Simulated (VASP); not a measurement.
SrC2 (strained database structure), PBE single-point calculation: VASP's output and the unnamed code's

POSCAR

```
Sr C
 1.0000000000000000
     3.4205660603000001   -2.2273004032000001    0.0193622707000000
     3.4205660603000001    2.2273004032000001    0.0193622707000000
    -2.2725002410999999    0.0000000000000000    7.3579844753000003
 Sr  C
   2   4
Cartesian
  1.7161908794749998  1.4366550798992381  5.5378506271750014
  2.8524410000250011 -1.4366550798992384  1.8588583895250002
  0.6550644494409653 -0.6453858942449119  4.0950809794979461
  2.7773173095090353 -0.6453858942449122  6.9806202748520549
  1.7913145699909656  0.6453858942449119  0.4160887418479454
  3.9135674300590346  0.6453858942449121  3.3016280372020543
```

VASP ran with the recommended PBE PAW datasets (36 valence electrons in the cell).

From OUTCAR

```
k-points           NKPTS =     78   k-points in BZ     NKDIM =     78   number of bands    NBANDS=     27

   NELECT =      36.0000    total number of electrons

   dimension x,y,z NGX =    30 NGY =   30 NGZ =   60
   dimension x,y,z NGXF=    60 NGYF=   60 NGZF=  120

  energy-cutoff  :      520.00
  volume of cell :      112.31
      direct lattice vectors                 reciprocal lattice vectors
     3.420566060 -2.227300403  0.019362271     0.145919533 -0.224487006  0.045066985
     3.420566060  2.227300403  0.019362271     0.145919533  0.224487006  0.045066985
    -2.272500241  0.000000000  7.357984475    -0.000767964  0.000000000  0.135669599

 k-points in reciprocal lattice and weights: KPOINTS created by Atomic Simulation Env
   0.00000000  0.00000000  0.00000000       0.004
   0.12500000 -0.00000000  0.00000000       0.016
   0.25000000 -0.00000000  0.00000000       0.016
   0.37500000 -0.00000000  0.00000000       0.016
   0.50000000 -0.00000000  0.00000000       0.008
   0.12500000  0.12500000  0.00000000       0.008
   0.25000000  0.12500000  0.00000000       0.016
   0.37500000  0.12500000 -0.00000000       0.016
   ...

 E-fermi :   0.9220

 k-point     1 :       0.0000    0.0000    0.0000
  band No.  band energies     occupation
      1     -32.3814      2.00000
      2     -32.3679      2.00000
      3     -14.7875      2.00000
      4     -14.3858      2.00000
      5     -14.3318      2.00000
      6     -14.3270      2.00000
      7     -14.3176      2.00000
      8     -14.3101      2.00000
      9     -11.6446      2.00000
     10     -11.1301      2.00000
     11      -3.1981      2.00000
     12      -2.0172      2.00000
     13      -1.1909      2.00000
     14      -0.6830      2.00000
     15      -0.5339      2.00000
     16      -0.4401      2.00000
     17       0.0315      2.00000
     18       0.1187      2.00000
     19       3.7588      0.00000
     20       4.7358      0.00000
     21       4.7998      0.00000
     22       5.5143      0.00000
     23       6.6456      0.00000
     24       7.1542      0.00000
     25       7.2450      0.00000
     26       7.4187      0.00000
     27       8.4504      0.00000

 k-point     2 :       0.1250   -0.0000    0.0000
  band No.  band energies     occupation
      1     -32.3790      2.00000
      2     -32.3663      2.00000
      3     -14.7596      2.00000
      4     -14.3977      2.00000
      5     -14.3675      2.00000
      6     -14.3662      2.00000
      7     -14.3313      2.00000
      8     -14.3172      2.00000
      9     -11.5797      2.00000
     10     -11.1601      2.00000
     11      -3.1027      2.00000
     12      -2.1161      2.00000
     13      -1.4419      2.00000
     14      -0.6818      2.00000
     15      -0.5168      2.00000
     16      -0.3576      2.00000
     17      -0.0443      2.00000
     18       0.2309      2.00000
     19       4.0445      0.00000
     20       4.6366      0.00000
     21       4.9700      0.00000
     22       5.4736      0.00000
     23       6.6261      0.00000
     24       7.0494      0.00000
     25       7.3992      0.00000
     26       7.6200      0.00000
     27       8.3984      0.00000

 k-point     3 :       0.2500   -0.0000    0.0000
  band No.  band energies     occupation
      1     -32.3733      2.00000
      2     -32.3626      2.00000
      3     -14.6953      2.00000
      4     -14.5164      2.00000
      5     -14.4508      2.00000
      6     -14.3823      2.00000
      7     -14.3413      2.00000
      8     -14.3302      2.00000
      9     -11.4451      2.00000
     10     -11.2232      2.00000
     11      -2.9601      2.00000
     12      -2.3743      2.00000
     13      -1.5756      2.00000
     14      -0.7830      2.00000
     15      -0.6157      2.00000
     16      -0.3192      2.00000
     17       0.0204      2.00000
     18       0.3256      2.00000
     19       4.2985      0.00000
     20       4.7483      0.00000
     21       5.3823      0.00000
     22       5.4979      0.00000
     23       6.5066      0.00000
     24       7.3000      0.00000
     25       7.7486      0.00000
     26       8.0513      0.00000
     27       8.5190      0.00000

 ...

  Total        1.9966616      2.0023030      1.7292291      0.0000000      0.0000000      0.0294046
  in kB       28.4833328     28.5638114     24.6682807      0.0000000      0.0000000      0.4194713
  external PRESSURE =      27.2384750 kB  Pullay stress =       0.0000000 kB

 POSITION                                       TOTAL-FORCE (eV/Angst)
 -----------------------------------------------------------------------------------
      1.71619      1.43666      5.53785         0.000000     -0.029347     -0.000000
      2.85244     -1.43666      1.85886        -0.000000      0.029347     -0.000000
      0.65506     -0.64539      4.09508         0.080025      0.549994      0.488972
      2.77732     -0.64539      6.98062        -0.080025      0.549994     -0.488972
      1.79131      0.64539      0.41609         0.080025     -0.549994      0.488972
      3.91357      0.64539      3.30163        -0.080025     -0.549994     -0.488972
 -----------------------------------------------------------------------------------
    total drift:                               -0.000000     -0.000000      0.000000

  FREE ENERGIE OF THE ION-ELECTRON SYSTEM (eV)
  ---------------------------------------------------
  free  energy   TOTEN  =       -40.0295266600 eV

  energy  without entropy=      -40.0295266600  energy(sigma->0) =      -40.02952666
```

Each program uses its own PAW datasets. VASP's cell holds 36 valence electrons and the unnamed code's 36. The unnamed code's stress includes a Pulay correction; VASP's doesn't.

**Question.** What does the unnamed code give for the same cell and level of theory?

**Answer.** gap between bands v and c 2.13 eV; least direct gap 2.38 eV; pressure 2.4 GPa; largest force 0.63 eV/Å.

The unnamed code printed

```
SCF 1 converged in 6 iterations: F = -8092.104429 eV  dr2 = 1.10e-8
  greatest PAW one-centre occupation: 0.987 electrons in one spin orbital (limit 2), on the Sr atom at site 1 (counted from 0), in its partial waves of l = 0
NSCF: frozen V_eff on 10 k-points
SCF converged after 6 iterations
Free energy (F): -8092.104429 eV
Harris-Foulkes:  -8092.104429 eV  (|F-HF|=9.41e-9)
Internal energy: -8092.104429 eV  (E = F + TS)
E sigma→0 (E₀):  -8092.104429 eV
Fermi energy:    5.629432 eV
--- Per-component energies (eV) ---
  E_band       = -216.414864
  E_kinetic    = 838.372756
  E_local      = -1800.460145  (includes V_loc(G=0)·N_el)
  E_nonlocal   = 517.336687
  E_hartree    = 446.798660
  E_xc         = -536.900076
  E_vxc        = -558.978603  (∫ρ·V_xc dr)
  E_paw        = -5784.885566  (= ΣΔE_a)
  E_vpaw       = -106.282475  (= ΣTr[D̂ρ^β])
  E_aug_tail   = 0.000024  (compensation charges beyond the density's cutoff)
  E_ewald      = -1772.366769
  E_smearing   = -0.000000  (= −TS)
  E_closure    = -0.000000  (closes the sum)
  Σ components = -8092.104429   (vs F -8092.104429, Δ=0.00e0)
--- Forces (eV/Å), atoms counted from 1 ---
  atom   1  Sr     0.00000000    -0.03139045     0.00000000
  atom   2  Sr     0.00000000     0.03139045    -0.00000000
  atom   3  C      0.05999206     0.46494884     0.41796703
  atom   4  C     -0.05999206     0.46494884    -0.41796703
  atom   5  C      0.05999206    -0.46494884     0.41796703
  atom   6  C     -0.05999206    -0.46494884    -0.41796703
  max |Σ_I F_I| component: 0.00e0 eV/Å
--- Stress (GPa, compression-positive) ---
        2.662851       0.000000       0.012429
        0.000000       2.453088      -0.000000
        0.012431      -0.000000       2.118271
  P = ⅓ Tr σ = 2.4114 GPa (24.114 kbar)
--- Band table (eV; the first three rows and the last of 78) ---
  k-point 0: bands = ["-28.2063", "-28.1928", "-10.6201", "-10.2127", "-10.1610", "-10.1546", "-10.1467", "-10.1381", "-7.5033", "-6.9834", "0.9180", "2.0925", "2.9288", "3.4410", "3.5821", "3.6798", "4.1479", "4.2351", "7.8853", "8.8592", "8.9192", "9.6152", "10.7798"]
  k-point 1: bands = ["-28.2043", "-28.1948", "-10.5675", "-10.2822", "-10.1595", "-10.1560", "-10.1419", "-10.1413", "-7.4196", "-7.0536", "1.0615", "1.9002", "2.8452", "3.3138", "3.5633", "3.9729", "4.0325", "4.3450", "8.0402", "8.9814", "9.0215", "9.2036", "10.7517"]
  k-point 2: bands = ["-28.1996", "-28.1996", "-10.4322", "-10.4322", "-10.1608", "-10.1608", "-10.1386", "-10.1386", "-7.2300", "-7.2300", "1.4457", "1.4457", "2.9924", "2.9924", "3.7730", "3.7730", "4.3115", "4.3115", "8.4873", "8.4873", "9.1810", "9.1810", "10.7836"]
  k-point 77: bands = ["-28.1793", "-28.1793", "-10.5168", "-10.5168", "-10.2798", "-10.2798", "-10.2287", "-10.2287", "-7.1418", "-7.1418", "1.6156", "1.6156", "2.6604", "2.6604", "3.3264", "3.3264", "4.2655", "4.2655", "7.9465", "7.9465", "10.5667", "10.5667", "12.0862"]
```

The PBE single point behind this (6 atoms in its input) took 4 min of wall time on one MPI rank of Intel Xeon Platinum 8488C. Launch command: `mpirun -np 1 vasp_std`. The host was shared, so the time is rough.
